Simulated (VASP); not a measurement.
# TiOF (P4/mmm) in VASP: single point with PBEsol

Aim: the single point of TiOF with PBEsol.

Everything below comes from runs of VASP 6.6.1. Logs are shortened: lines on timing, memory, paths and dates and some standing lists are left out, and cuts for length are marked.

### 1 The cell of the first run

The structure is tetragonal, space group P4/mmm (No. 123). The conventional cell has a = 2.862 Å, b = 2.862 Å, c = 3.935 Å, α = 90.00°, β = 90.00°, γ = 90.00°. Within 2.6 Å of Ti (site symmetry 4/mmm) lie 2 F at 1.97 Å and 4 O at 2.02 Å. O (site symmetry 4/mmm) has 4 Ti at 2.02 Å within 2.7 Å. Within 2.6 Å of F (site symmetry 4/mmm) lie 2 Ti at 1.97 Å.

### 2 Single point, PBEsol, collinear spin, ferromagnetic start

File INCAR:

```
ALGO = Normal
EDIFF = 1E-6
ENCUT = 520
GGA = PS
ISIF = 2
ISMEAR = 1
ISPIN = 2
LASPH = T
LCHARG = F
LMAXMIX = 4
LORBIT = 11
LREAL = F
LWAVE = F
MAGMOM = 0.26 0.02 0
NBANDS = 24
NELM = 150
PREC = Accurate
SIGMA = 0.1
```

File KPOINTS:

```
k-points
0
Gamma
  5 5 4
```

File POSCAR:

```
TiOF
1.0
    2.8624599900      0.0000000000      0.0000000000
    0.0000000000      2.8624599900      0.0000000000
    0.0000000000      0.0000000000      3.9352058400
Ti O F
1 1 1
Direct
    0.0000000000      0.0000000000      0.0000000000
    0.4999999983      0.4999999983      0.0000000000
    0.0000000000      0.0000000000      0.5000000000
```

Potentials or basis: VASP PAW PBE potentials, release 64 (Ti_sv, O, F).

Launch:

```sh
$ cat potpaw_PBE.64/Ti_sv/POTCAR potpaw_PBE.64/O/POTCAR potpaw_PBE.64/F/POTCAR > POTCAR
$ mpirun -np 1 vasp_std > vasp.out
```

OUTCAR:

```text
EDIFF = 1E-6
   ENCUT = 520
   GGA = PS
   ISIF = 2
   ISMEAR = 1
   ISPIN = 2
   LASPH = T
   LORBIT = 11
   LREAL = F
   NELM = 150
   PREC = Accurate

 ion  position               nearest neighbor table
   1  0.000  0.000  0.000-   3 1.97   3 1.97   2 2.02   2 2.02   2 2.02   2 2.02
   2  0.500  0.500  0.000-   1 2.02   1 2.02   1 2.02   1 2.02
   3  0.000  0.000  0.500-   1 1.97   1 1.97

  LATTYP: Found a simple tetragonal cell.
 ALAT       =     2.8624599900
 C/A-ratio  =     1.3747636137

  Lattice vectors:

 A1 = (   2.8624599900,   0.0000000000,   0.0000000000)
 A2 = (   0.0000000000,   2.8624599900,   0.0000000000)
 A3 = (   0.0000000000,   0.0000000000,   3.9352058400)

Analysis of symmetry for initial positions (statically):
=====================================================================
 Subroutine PRICEL returns:
 Original cell was already a primitive cell.

 Routine SETGRP: Setting up the symmetry group for a
 simple tetragonal supercell.

 Subroutine GETGRP returns: Found 16 space group operations
 (whereof 16 operations were pure point group operations)
 out of a pool of 16 trial point group operations.

The static configuration has the point symmetry D_4h.

Analysis of symmetry for dynamics (positions and initial velocities):
=====================================================================
 Subroutine PRICEL returns:
 Original cell was already a primitive cell.

 Routine SETGRP: Setting up the symmetry group for a
 simple tetragonal supercell.

 Subroutine GETGRP returns: Found 16 space group operations
 (whereof 16 operations were pure point group operations)
 out of a pool of 16 trial point group operations.

The dynamic configuration has the point symmetry D_4h.

Analysis of structural, dynamic, and magnetic symmetry:
=====================================================================
 Subroutine PRICEL returns:
 Original cell was already a primitive cell.

 Routine SETGRP: Setting up the symmetry group for a
 simple tetragonal supercell.

 Subroutine GETGRP returns: Found 16 space group operations
 (whereof 16 operations were pure point group operations)
 out of a pool of 16 trial point group operations.

The overall configuration has the point symmetry D_4h.

 Subroutine INISYM returns: Found 16 space group operations
 (whereof 16 operations are pure point group operations),
 and found     1 'primitive' translations

----------------------------------------------------------------------------------------

                                     Primitive cell

  volume of cell :      32.2438

  direct lattice vectors                    reciprocal lattice vectors
     2.862459990  0.000000000  0.000000000     0.349349861  0.000000000  0.000000000
     0.000000000  2.862459990  0.000000000     0.000000000  0.349349861  0.000000000
     0.000000000  0.000000000  3.935205840     0.000000000  0.000000000  0.254116313

  length of vectors
     2.862459990  2.862459990  3.935205840     0.349349861  0.349349861  0.254116313

  position of ions in fractional coordinates (direct lattice)
     0.000000000  0.000000000  0.000000000
     0.499999998  0.499999998  0.000000000
     0.000000000  0.000000000  0.500000000

  ion indices of the primitive-cell ions
   primitive index   ion index
                 1           1
                 2           2
                 3           3

----------------------------------------------------------------------------------------

 KPOINTS: k-points

Automatic generation of k-mesh.
 Grid dimensions read from file:
 generate k-points for:    5    5    4

 Generating k-lattice:

  Cartesian coordinates                     Fractional coordinates (reciprocal lattice)
     0.069869972  0.000000000  0.000000000     0.200000000  0.000000000  0.000000000
     0.000000000  0.069869972  0.000000000     0.000000000  0.200000000  0.000000000
     0.000000000  0.000000000  0.063529078     0.000000000  0.000000000  0.250000000

  Length of vectors
     0.069869972  0.069869972  0.063529078

  Shift w.r.t. Gamma in fractional coordinates (k-lattice)
     0.000000000  0.000000000  0.000000000

 Subroutine IBZKPT returns following result:
 ===========================================

 Found     18 irreducible k-points:

 Following reciprocal coordinates:
            Coordinates               Weight
  0.000000  0.000000  0.000000      1.000000
  0.200000  0.000000  0.000000      4.000000
  0.400000  0.000000  0.000000      4.000000
  0.200000  0.200000  0.000000      4.000000
  0.400000  0.200000  0.000000      8.000000
  0.400000  0.400000  0.000000      4.000000
[... 10 lines left out ...]
  0.400000  0.200000  0.500000      8.000000
  0.400000  0.400000  0.500000      4.000000
   k-points           NKPTS =     18   k-points in BZ     NKDIM =     18   number of bands    NBANDS=     24
   number of dos      NEDOS =    301   number of ions     NIONS =      3
   total plane-waves  NPLWV =  17280
   dimension x,y,z NGX =    24 NGY =   24 NGZ =   30
   dimension x,y,z NGXF=    48 NGYF=   48 NGZF=   60
   ions per type =               1   1   1
   NGX,Y,Z   is equivalent  to a cutoff of  13.94, 13.94, 12.67 a.u.
   NGXF,Y,Z  is equivalent  to a cutoff of  27.88, 27.88, 25.35 a.u.
 SYSTEM =  unknown system
   PREC   = accura    normal or accurate (medium, high low for compatibility)
   ISTART =      0    job   : 0-new  1-cont  2-samecut
   ICHARG =      2    charge: 1-file 2-atom 10-const
   ISPIN  =      2    spin polarized calculation?
   LNONCOLLINEAR =      F non collinear calculations
   LSORBIT =      F    spin-orbit coupling
   LASPH  =      T    aspherical Exc in radial PAW
   ENCUT  =  520.0 eV  38.22 Ry    6.18 a.u.   5.32  5.32  7.32*2*pi/ulx,y,z
   NELM   =    150;   NELMIN=  2; NELMDL= -5     # of ELM steps
   EDIFF  = 0.1E-05   stopping-criterion for ELM
   LREAL  =      F    real-space projection
   EDIFFG = 0.1E-04   stopping-criterion for IOM
   NSW    =      0    number of steps for IOM
   IBRION =     -1    ionic relax: 0-MD 1-quasi-New 2-CG
   NFREE  =      0    steps in history (QN), initial steepest desc. (CG)
   ISIF   =      2    stress and relaxation
   ISYM   =      2    0-nonsym 1-usesym 2-fastsym
   POTIM  = 0.5000    time-step for ionic-motion
   TEBEG  =    0.0;   TEEND  =   0.0 temperature during run
   PSTRESS=    0.0 pullay stress
   NELECT =      25.0000    total number of electrons
   NUPDOWN=      -1.0000    fix difference up-down
   EMIN   =  10.00;   EMAX   =-10.00  energy-range for DOS
   EFERMI =   0.00;   METHOD = LEGACY
   ISMEAR =     1;   SIGMA  =   0.10  broadening in eV -4-tet -1-fermi 0-gaus
   EFERMI_NEDOS =   21; number of points for ismear=-14 and -15
   IALGO  =     38    algorithm
   IMIX   =      4    mixing-type and parameters
     AMIX     =   0.40;   BMIX     =  1.00
     AMIX_MAG =   1.60;   BMIX_MAG =  1.00
  volume/ion in A,a.u.               =      10.75        72.53
  Fermi-wavevector in a.u.,A,eV,Ry     =   1.503971  2.842093 30.775400  2.261928
  Thomas-Fermi vector in A             =   2.615011
   LORBIT       =     11    0 simple, 1 ext, 2 COOP (PROOUT), +10 PAW based schemes
   GGA     = PS    functional components
   LHFCALC =     F    Hartree Fock is set to
   AEXX    =    0.0000 exact exchange contribution
   IVDW    =     0    specifies the selected vdW correction
   LEPSILON=     F    determine dielectric tensor
   LRPA    =     F    only Hartree local field effects (RPA)
 spin polarized calculation
 Methfessel and Paxton  Order N= 1 SIGMA  =   0.10
  energy-cutoff  :      520.00
  volume of cell :       32.24
 maximum number of plane-waves:       886
 NGX is ok and might be reduce to    24
   NGX = 11   NGY = 11   NGZ = 15

 number of electron      25.0000007 magnetization       0.0007421

 number of electron      25.0000007 magnetization      -0.0013775

 Free energy of the ion-electron system (eV)
  ---------------------------------------------------
  ext. energy  EPLUGINS =         0.00000000
  ---------------------------------------------------
  free energy    TOTEN  =       -24.98131063 eV

  energy without entropy =      -24.97486302  energy(sigma->0) =      -24.97916142

 E-fermi :   6.8599     XC(G=0): -11.4039

 val. band max:        6.8491661365   @ k =   0.2000   0.2000   0.0000
 cond. band min:       6.8604498688   @ k =   0.2000   0.2000   0.2500
 fundamental gap:      0.0112837323
 Fermi energy:         6.8599067835

 spin component 1

 k-point     1 :       0.0000    0.0000    0.0000
  band No.  band energies     occupation
      1     -51.4682      1.00000
      2     -28.0123      1.00000
      3     -27.5444      1.00000
      4     -27.5444      1.00000
      5     -18.5878      1.00000
      6     -13.6640      1.00000
[... 16 lines left out ...]
     23      27.4732      0.00000
     24      27.4732      0.00000

 k-point     2 :       0.2000    0.0000    0.0000
  band No.  band energies     occupation
      1     -51.4483      1.00000
      2     -27.9955      1.00000
      3     -27.7516      1.00000
      4     -27.5187      1.00000
      5     -18.5158      1.00000
      6     -13.2842      1.00000
[... 16 lines left out ...]
     23      27.3297      0.00000
     24      27.4623      0.00000

 k-point     3 :       0.4000    0.0000    0.0000
  band No.  band energies     occupation
      1     -51.4160      1.00000
      2     -28.0723      1.00000
      3     -27.9681      1.00000
      4     -27.4769      1.00000
      5     -18.3989      1.00000
      6     -12.6284      1.00000
[... 16 lines left out ...]
     23      25.3019      0.00000
     24      27.3446      0.00000
[... 352 lines left out ...]
 k-point    17 :       0.4000    0.2000    0.5000
  band No.  band energies     occupation
      1     -51.3951      1.00000
      2     -28.0996      1.00000
      3     -28.0115      1.00000
      4     -27.6452      1.00000
      5     -17.8132      1.00000
      6     -12.8154      1.00000
[... 16 lines left out ...]
     23      23.9729      0.00000
     24      25.6566      0.00000

 k-point    18 :       0.4000    0.4000    0.5000
  band No.  band energies     occupation
      1     -51.3648      1.00000
      2     -28.0716      1.00000
      3     -27.9251      1.00000
      4     -27.9046      1.00000
      5     -17.7252      1.00000
      6     -13.1623      1.00000
[... 16 lines left out ...]
     23      22.0534      0.00000
     24      26.0277      0.00000
 Fermi energy:         6.8599067835

 spin component 2

 k-point     1 :       0.0000    0.0000    0.0000
  band No.  band energies     occupation
      1     -51.4694      1.00000
      2     -28.0144      1.00000
      3     -27.5453      1.00000
      4     -27.5453      1.00000
      5     -18.5877      1.00000
      6     -13.6637      1.00000
[... 16 lines left out ...]
     23      27.4725      0.00000
     24      27.4725      0.00000

 k-point     2 :       0.2000    0.0000    0.0000
  band No.  band energies     occupation
      1     -51.4495      1.00000
      2     -27.9976      1.00000
      3     -27.7525      1.00000
      4     -27.5197      1.00000
      5     -18.5157      1.00000
      6     -13.2838      1.00000
[... 16 lines left out ...]
     23      27.3290      0.00000
     24      27.4623      0.00000

 k-point     3 :       0.4000    0.0000    0.0000
  band No.  band energies     occupation
      1     -51.4172      1.00000
      2     -28.0732      1.00000
      3     -27.9702      1.00000
      4     -27.4778      1.00000
      5     -18.3988      1.00000
      6     -12.6281      1.00000
[... 16 lines left out ...]
     23      25.3016      0.00000
     24      27.3440      0.00000
[... 352 lines left out ...]
 k-point    17 :       0.4000    0.2000    0.5000
  band No.  band energies     occupation
      1     -51.3963      1.00000
      2     -28.1016      1.00000
      3     -28.0124      1.00000
      4     -27.6461      1.00000
      5     -17.8131      1.00000
      6     -12.8150      1.00000
[... 16 lines left out ...]
     23      23.9721      0.00000
     24      25.6564      0.00000

 k-point    18 :       0.4000    0.4000    0.5000
  band No.  band energies     occupation
      1     -51.3660      1.00000
      2     -28.0736      1.00000
      3     -27.9260      1.00000
      4     -27.9055      1.00000
      5     -17.7252      1.00000
      6     -13.1620      1.00000
[... 16 lines left out ...]
     23      22.0525      0.00000
     24      26.0276      0.00000

------------------------ aborting loop because EDIFF is reached ----------------------------------------

  FORCE on cell =-STRESS in cart. coord.  units (eV):
  Direction    XX          YY          ZZ          XY          YZ          ZX
  --------------------------------------------------------------------------------------
  -------------------------------------------------------------------------------------
  Total       -0.5467151     -0.5467151     -0.5096190      0.0000000     -0.0000000     -0.0000000
  in kB      -27.1659781    -27.1659781    -25.3226913      0.0000000     -0.0000000     -0.0000000
  external PRESSURE =     -26.5515492 kB  Pullay stress =       0.0000000 kB

 VOLUME and BASIS-vectors are now :
 -----------------------------------------------------------------------------
  energy-cutoff  :      520.00
  volume of cell :       32.24
      direct lattice vectors                 reciprocal lattice vectors
     2.862459990  0.000000000  0.000000000     0.349349861  0.000000000  0.000000000
     0.000000000  2.862459990  0.000000000     0.000000000  0.349349861  0.000000000
     0.000000000  0.000000000  3.935205840     0.000000000  0.000000000  0.254116313

 POSITION                                       TOTAL-FORCE (eV/Angst)
 -----------------------------------------------------------------------------------
      0.00000      0.00000      0.00000         0.000000      0.000000      0.000000
      1.43123      1.43123      0.00000         0.000000      0.000000      0.000000
      0.00000      0.00000      1.96760         0.000000      0.000000      0.000000
 -----------------------------------------------------------------------------------
    total drift:                                0.000005      0.000005     -0.000000

  FREE ENERGIE OF THE ION-ELECTRON SYSTEM (eV)
  ---------------------------------------------------
  free  energy   TOTEN  =       -24.9813106268 eV

  energy  without entropy=      -24.9748630155  energy(sigma->0) =      -24.97916142

 total charge

# of ion       s       p       d       tot
------------------------------------------
    1        2.176   6.218   1.886  10.280
    2        1.555   3.491   0.000   5.046
    3        1.735   4.369   0.000   6.104
--------------------------------------------------
tot          5.466  14.078   1.886  21.430

 magnetization (x)

# of ion       s       p       d       tot
------------------------------------------
    1       -0.000  -0.000  -0.002  -0.002
    2        0.000   0.000   0.000   0.000
    3        0.000   0.000   0.000   0.000
--------------------------------------------------
tot          0.000   0.000  -0.002  -0.002
```

It took 19 s on 1 thread of Intel Xeon Platinum 8488C (Sapphire Rapids), shared host; peak memory 0.17 GiB.

Results:

```yaml
Free_energy: -24.9813 eV
Pressure: -2.7 GPa
Net_moment: 0.00 μB per cell
Valence_electrons_inside_the_program's_atomic_spheres: Ti 10.28; O 5.05; F 6.10
```

Stress tensor (GPa, compression positive):
```
-2.72  0.00  0.00
 0.00 -2.72  0.00
 0.00  0.00 -2.53
```

Caveat: the k points lie up to 0.44 Å⁻¹ apart; the PAW data sets were made with another functional, which shifts forces and pressure a little; semilocal functionals often make such compounds metallic where correlation or magnetic order opens a gap, which also shifts bond lengths.
